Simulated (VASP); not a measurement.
# TiOs (an interface model) in VASP: single point with PBEsol

Aim: the single point of TiOs (an interface model) with PBEsol.

Everything below comes from runs of VASP 6.6.1. Logs are shortened: lines on timing, memory, paths and dates and some standing lists are left out, and cuts for length are marked.

## Step 1: The cell of the first run

The cell holds layers of an interface, 8 atoms: a = 2.868 Å, b = 2.868 Å, c = 22.321 Å, α = 90.00°, β = 59.08°, γ = 120.00°.

## Step 2: Single point, PBEsol

The input, INCAR:

```
SYSTEM = TiOs
PREC     = Accurate       ! precision mode
ENCUT    = 520            ! plane-wave cutoff, eV
EDIFF    = 1E-6           ! SCF threshold, eV
ISMEAR   = 0              ! smearing method
SIGMA    = 0.1            ! smearing width, eV
LREAL    = .FALSE.        ! projectors in reciprocal space
LASPH    = .TRUE.         ! aspherical terms in the spheres
NELM     = 100            ! most SCF steps
ALGO     = Normal         ! electronic algorithm
ISIF     = 2              ! what is computed and relaxed
LWAVE    = .FALSE.        ! write WAVECAR
LCHARG   = .FALSE.        ! write CHGCAR
GGA      = PS             ! functional
NBANDS   = 50             ! bands
```

The input, KPOINTS:

```
regular mesh
0
G
  12 12 2
  0 0 0
```

The input, POSCAR:

```
TiOs
1.0
    2.8679136055      0.0000000000      0.0000000000
   -1.4339568027      2.4836860382      0.0000000000
   11.4679762831      6.6210391941     17.9683216879
Ti Os
4 4
Direct
    0.5183049163      0.2591524581      0.0278267502
    0.4901514739      0.2450757370      0.1581473052
    0.4619980316      0.2309990158      0.2884678601
    0.4338445893      0.2169222946      0.4187884150
    0.4338445893      0.2169222946      0.5437884150
    0.4619980316      0.2309990158      0.6634678601
    0.4901514739      0.2450757370      0.7831473052
    0.5183049163      0.2591524581      0.9028267502
```

Potentials or basis: VASP PAW PBE potentials, release 64 (Ti_sv, Os).

Launch:

```console
$ cat potpaw_PBE.64/Ti_sv/POTCAR potpaw_PBE.64/Os/POTCAR > POTCAR
$ mpirun -np 1 vasp_std > vasp.out
```

OUTCAR:

```text
SYSTEM = TiOs
   PREC = Accurate
   ENCUT = 520
   EDIFF = 1E-6
   ISMEAR = 0
   LREAL = .FALSE.
   LASPH = .TRUE.
   NELM = 100
   ISIF = 2
   GGA = PS

 ion  position               nearest neighbor table
   1  0.518  0.259  0.028-   8 2.79   8 2.79   8 2.79   2 2.87   2 2.87   2 2.87
   2  0.490  0.245  0.158-   3 2.87   3 2.87   3 2.87   1 2.87   1 2.87   1 2.87
   3  0.462  0.231  0.288-   2 2.87   4 2.87   2 2.87   4 2.87   2 2.87   4 2.87
   4  0.434  0.217  0.419-   5 2.79   5 2.79   5 2.79   3 2.87   3 2.87   3 2.87
   5  0.434  0.217  0.544-   6 2.71   6 2.71   6 2.71   4 2.79   4 2.79   4 2.79
   6  0.462  0.231  0.663-   5 2.71   7 2.71   5 2.71   7 2.71   5 2.71   7 2.71
   7  0.490  0.245  0.783-   8 2.71   6 2.71   8 2.71   8 2.71   6 2.71   6 2.71
   8  0.518  0.259  0.903-   7 2.71   7 2.71   7 2.71   1 2.79   1 2.79   1 2.79

  LATTYP: Found a base centered monoclinic cell.
 ALAT       =     4.9673720765
 B/A-ratio  =     0.5773502692
 C/A-ratio  =     3.6326736482
 COS(beta)  =    -0.0919951460

  Lattice vectors:

 A1 = (   2.8679136055,   0.0000000000,   0.0000000000)
 A2 = (   1.4339568028,   2.4836860382,   0.0000000000)
 A3 = (  -1.4376349418,  -0.8300189205,  17.9683216879)

Analysis of symmetry for initial positions (statically):
=====================================================================
 Subroutine PRICEL returns:
 Original cell was already a primitive cell.

 Routine SETGRP: Setting up the symmetry group for a
 base centered monoclinic supercell.

 Subroutine GETGRP returns: Found  4 space group operations
 (whereof  2 operations were pure point group operations)
 out of a pool of  4 trial point group operations.

The static configuration has the point symmetry C_1h.
 The point group associated with its full space group is C_2h.

Analysis of symmetry for dynamics (positions and initial velocities):
=====================================================================
 Subroutine PRICEL returns:
 Original cell was already a primitive cell.

 Routine SETGRP: Setting up the symmetry group for a
 base centered monoclinic supercell.

 Subroutine GETGRP returns: Found  4 space group operations
 (whereof  2 operations were pure point group operations)
 out of a pool of  4 trial point group operations.

The dynamic configuration has the point symmetry C_1h.
 The point group associated with its full space group is C_2h.

 Subroutine INISYM returns: Found  4 space group operations
 (whereof  2 operations are pure point group operations),
 and found     1 'primitive' translations

----------------------------------------------------------------------------------------

                                     Primitive cell

  volume of cell :     127.9883

  direct lattice vectors                    reciprocal lattice vectors
     2.867913606  0.000000000  0.000000000     0.348685539  0.201313690 -0.296723501
    -1.433956803  2.483686038  0.000000000     0.000000000  0.402627379 -0.148361750
    11.467976283  6.621039194 17.968321688     0.000000000  0.000000000  0.055653500

  length of vectors
     2.867913606  2.867913605 22.320690498     0.500153619  0.429092083  0.055653500

  position of ions in fractional coordinates (direct lattice)
     0.518304916  0.259152458  0.027826750
     0.490151474  0.245075737  0.158147305
     0.461998032  0.230999016  0.288467860
     0.433844589  0.216922295  0.418788415
     0.433844589  0.216922295  0.543788415
     0.461998032  0.230999016  0.663467860
     0.490151474  0.245075737  0.783147305
     0.518304916  0.259152458  0.902826750

  ion indices of the primitive-cell ions
   primitive index   ion index
                 1           1
                 2           2
                 3           3
                 4           4
                 5           5
                 6           6
                 7           7
                 8           8

----------------------------------------------------------------------------------------

 KPOINTS: regular mesh

Automatic generation of k-mesh.
 Grid dimensions read from file:
 generate k-points for:   12   12    2

 Generating k-lattice:

  Cartesian coordinates                     Fractional coordinates (reciprocal lattice)
     0.029057128  0.016776141 -0.024726958     0.083333333  0.000000000  0.000000000
     0.000000000  0.033552282 -0.012363479     0.000000000  0.083333333  0.000000000
     0.000000000  0.000000000  0.027826750     0.000000000  0.000000000  0.500000000

  Length of vectors
     0.041679468  0.035757674  0.027826750

  Shift w.r.t. Gamma in fractional coordinates (k-lattice)
     0.000000000  0.000000000  0.000000000

 Subroutine IBZKPT returns following result:
 ===========================================

 Found     86 irreducible k-points:

 Following reciprocal coordinates:
            Coordinates               Weight
  0.000000  0.000000  0.000000      1.000000
  0.083333  0.000000 -0.000000      2.000000
  0.166667  0.000000 -0.000000      2.000000
  0.250000  0.000000  0.000000      2.000000
  0.333333  0.000000  0.000000      2.000000
  0.416667  0.000000 -0.000000      2.000000
[... 16 lines left out ...]
  0.166667  0.250000  0.000000      4.000000
  0.250000  0.250000 -0.000000      4.000000
 [... further k-points ...]
   k-points           NKPTS =     86   k-points in BZ     NKDIM =     86   number of bands    NBANDS=     50
   number of dos      NEDOS =    301   number of ions     NIONS =      8
   total plane-waves  NPLWV =  96768
   dimension x,y,z NGX =    24 NGY =   24 NGZ =  168
   dimension x,y,z NGXF=    48 NGYF=   48 NGZF=  336
   ions per type =               4   4
   NGX,Y,Z   is equivalent  to a cutoff of  13.91, 13.91, 12.51 a.u.
   NGXF,Y,Z  is equivalent  to a cutoff of  27.82, 27.82, 25.03 a.u.
 SYSTEM =  TiOs
   PREC   = accura    normal or accurate (medium, high low for compatibility)
   ISTART =      0    job   : 0-new  1-cont  2-samecut
   ICHARG =      2    charge: 1-file 2-atom 10-const
   ISPIN  =      1    spin polarized calculation?
   LNONCOLLINEAR =      F non collinear calculations
   LSORBIT =      F    spin-orbit coupling
   LASPH  =      T    aspherical Exc in radial PAW
   ENCUT  =  520.0 eV  38.22 Ry    6.18 a.u.   5.33  5.33 41.50*2*pi/ulx,y,z
   NELM   =    100;   NELMIN=  2; NELMDL= -5     # of ELM steps
   EDIFF  = 0.1E-05   stopping-criterion for ELM
   LREAL  =      F    real-space projection
   EDIFFG = 0.1E-04   stopping-criterion for IOM
   NSW    =      0    number of steps for IOM
   IBRION =     -1    ionic relax: 0-MD 1-quasi-New 2-CG
   NFREE  =      0    steps in history (QN), initial steepest desc. (CG)
   ISIF   =      2    stress and relaxation
   ISYM   =      2    0-nonsym 1-usesym 2-fastsym
   POTIM  = 0.5000    time-step for ionic-motion
   TEBEG  =    0.0;   TEEND  =   0.0 temperature during run
   PSTRESS=    0.0 pullay stress
   NELECT =      80.0000    total number of electrons
   NUPDOWN=      -1.0000    fix difference up-down
   EMIN   =  10.00;   EMAX   =-10.00  energy-range for DOS
   EFERMI =   0.00;   METHOD = LEGACY
   ISMEAR =     0;   SIGMA  =   0.10  broadening in eV -4-tet -1-fermi 0-gaus
   EFERMI_NEDOS =   21; number of points for ismear=-14 and -15
   IALGO  =     38    algorithm
   IMIX   =      4    mixing-type and parameters
     AMIX     =   0.40;   BMIX     =  1.00
     AMIX_MAG =   1.60;   BMIX_MAG =  1.00
  volume/ion in A,a.u.               =      16.00       107.96
  Fermi-wavevector in a.u.,A,eV,Ry     =   1.399742  2.645129 26.657600  1.959278
  Thomas-Fermi vector in A             =   2.522772
   LORBIT       =      0    0 simple, 1 ext, 2 COOP (PROOUT), +10 PAW based schemes
   GGA     = PS    functional components
   LHFCALC =     F    Hartree Fock is set to
   AEXX    =    0.0000 exact exchange contribution
   IVDW    =     0    specifies the selected vdW correction
   LEPSILON=     F    determine dielectric tensor
   LRPA    =     F    only Hartree local field effects (RPA)
 non-spin polarized calculation
 Gauss-broadening in eV      SIGMA  =   0.10
  energy-cutoff  :      520.00
  volume of cell :      127.99
 maximum number of plane-waves:      3499
 NGX is ok and might be reduce to    24
   NGX = 11   NGY = 11   NGZ = 83

 number of electron      80.0000002 magnetization

 Free energy of the ion-electron system (eV)
  ---------------------------------------------------
  ext. energy  EPLUGINS =         0.00000000
  ---------------------------------------------------
  free energy    TOTEN  =       -81.05631367 eV

  energy without entropy =      -81.00280049  energy(sigma->0) =      -81.02955708

 E-fermi :   8.1518     XC(G=0): -12.6995

 val. band max:        8.1486096240   @ k =   0.0000   0.0833   0.0000
 cond. band min:       8.1521786730   @ k =   0.0000   0.1667   0.0000
 fundamental gap:      0.0035690489
 Fermi energy:         8.1517924654

 k-point     1 :       0.0000    0.0000    0.0000
  band No.  band energies     occupation
      1     -48.2792      2.00000
      2     -48.2744      2.00000
      3     -48.1597      2.00000
      4     -48.0905      2.00000
      5     -24.8517      2.00000
      6     -24.7089      2.00000
[... 42 lines left out ...]
     49       9.2834      0.00000
     50       9.2914      0.00000

 k-point     2 :       0.0833    0.0000   -0.0000
  band No.  band energies     occupation
      1     -48.2720      2.00000
      2     -48.2676      2.00000
      3     -48.1529      2.00000
      4     -48.0856      2.00000
      5     -24.8375      2.00000
      6     -24.7026      2.00000
[... 42 lines left out ...]
     49       9.2122      0.00000
     50       9.2798      0.00000

 k-point     3 :       0.1667    0.0000   -0.0000
  band No.  band energies     occupation
      1     -48.2523      2.00000
      2     -48.2490      2.00000
      3     -48.1340      2.00000
      4     -48.0722      2.00000
      5     -24.7985      2.00000
      6     -24.6881      2.00000
[... 1102 lines left out ...]
     49       9.9485      0.00000
     50      10.1568      0.00000

 k-point    24 :       0.2500    0.2500   -0.0000
  band No.  band energies     occupation
      1     -48.1714      2.00000
      2     -48.1712      2.00000
      3     -48.0487      2.00000
      4     -48.0244      2.00000
      5     -24.8022      2.00000
      6     -24.7963      2.00000
[... 42 lines left out ...]
     49      10.3210      0.00000
     50      10.4027      0.00000

 [... further k-points ...]
[... 5 lines left out ...]
  --------------------------------------------------------------------------------------
  -------------------------------------------------------------------------------------
  Total      -14.7719073    -14.8080186     -5.5055008      0.0312733      0.0086804      0.0150349
  in kB     -184.9170187   -185.3690654    -68.9187097      0.3914839      0.1086626      0.1882094
  external PRESSURE =    -146.4015979 kB  Pullay stress =       0.0000000 kB

 VOLUME and BASIS-vectors are now :
 -----------------------------------------------------------------------------
  energy-cutoff  :      520.00
  volume of cell :      127.99
      direct lattice vectors                 reciprocal lattice vectors
     2.867913606  0.000000000  0.000000000     0.348685539  0.201313690 -0.296723501
    -1.433956803  2.483686038  0.000000000     0.000000000  0.402627379 -0.148361750
    11.467976283  6.621039194 17.968321688     0.000000000  0.000000000  0.055653500

 POSITION                                       TOTAL-FORCE (eV/Angst)
 -----------------------------------------------------------------------------------
      1.43396      0.82790      0.50000        -0.000306     -0.000177     -0.117689
      2.86791      1.65579      2.84164        -0.001048     -0.000605     -0.440185
      4.30187      2.48369      5.18328         0.001048      0.000605      0.440185
      5.73583      3.31158      7.52492         0.000306      0.000177      0.117689
      7.16932      4.13921      9.77097        -0.003502     -0.002022     -0.045268
      8.60236      4.96658     11.92140         0.000309      0.000178     -0.153383
     10.03540      5.79394     14.07184        -0.000309     -0.000178      0.153383
     11.46844      6.62130     16.22228         0.003502      0.002022      0.045268
 -----------------------------------------------------------------------------------
    total drift:                               -0.000006     -0.000003      0.000015

  FREE ENERGIE OF THE ION-ELECTRON SYSTEM (eV)
  ---------------------------------------------------
  free  energy   TOTEN  =       -81.0563136726 eV

  energy  without entropy=      -81.0028004864  energy(sigma->0) =      -81.02955708
```

Run time: 25 min. Hardware: 1 thread of Intel Xeon Platinum 8488C (Sapphire Rapids), shared host; peak memory 0.59 GiB.

Results:

* Free energy: -81.0563 eV
* Pressure: -14.6 GPa
* Largest force: 0.440 eV/Å
* Band gap on the k mesh: zero (band 40 reaches 8.82 eV, above the bottom of band 41 at 7.98 eV)

Forces in eV/Å, atoms in the order of the input:
```
Ti   0.000  0.000 -0.118
Ti  -0.001 -0.001 -0.440
Ti   0.001  0.001  0.440
Ti   0.000  0.000  0.118
Os  -0.004 -0.002 -0.045
Os   0.000  0.000 -0.153
Os   0.000  0.000  0.153
Os   0.004  0.002  0.045
```

Levels at points of the mesh, in eV from the Fermi level:
| k point | band 37 | band 38 | band 39 | band 40 | band 41 | band 42 | band 43 | band 44 |
| --- | --- | --- | --- | --- | --- | --- | --- | --- |
| (0.00, 0.00, 0.00) | -0.40 | -0.35 | -0.14 | -0.14 | 0.15 | 0.25 | 0.25 | 0.35 |
| (0.50, 0.00, 0.00) | -0.23 | 0.07 | 0.51 | 0.66 | 0.88 | 1.09 | 1.15 | 1.16 |
| (0.00, 0.50, 0.00) | -0.23 | 0.07 | 0.51 | 0.66 | 0.88 | 1.09 | 1.15 | 1.16 |
| (0.00, 0.00, 0.50) | -0.40 | -0.32 | -0.14 | -0.14 | 0.26 | 0.26 | 0.36 | 0.40 |
| (0.50, 0.00, 0.50) | -0.23 | 0.10 | 0.16 | 0.62 | 0.70 | 0.92 | 1.51 | 1.55 |
| (0.00, 0.50, 0.50) | -0.23 | 0.10 | 0.16 | 0.62 | 0.70 | 0.92 | 1.51 | 1.55 |

Caveat: the PAW data sets were made with another functional, which shifts forces and pressure a little; spin-orbit coupling is left out, which moves the levels of the heavy elements.
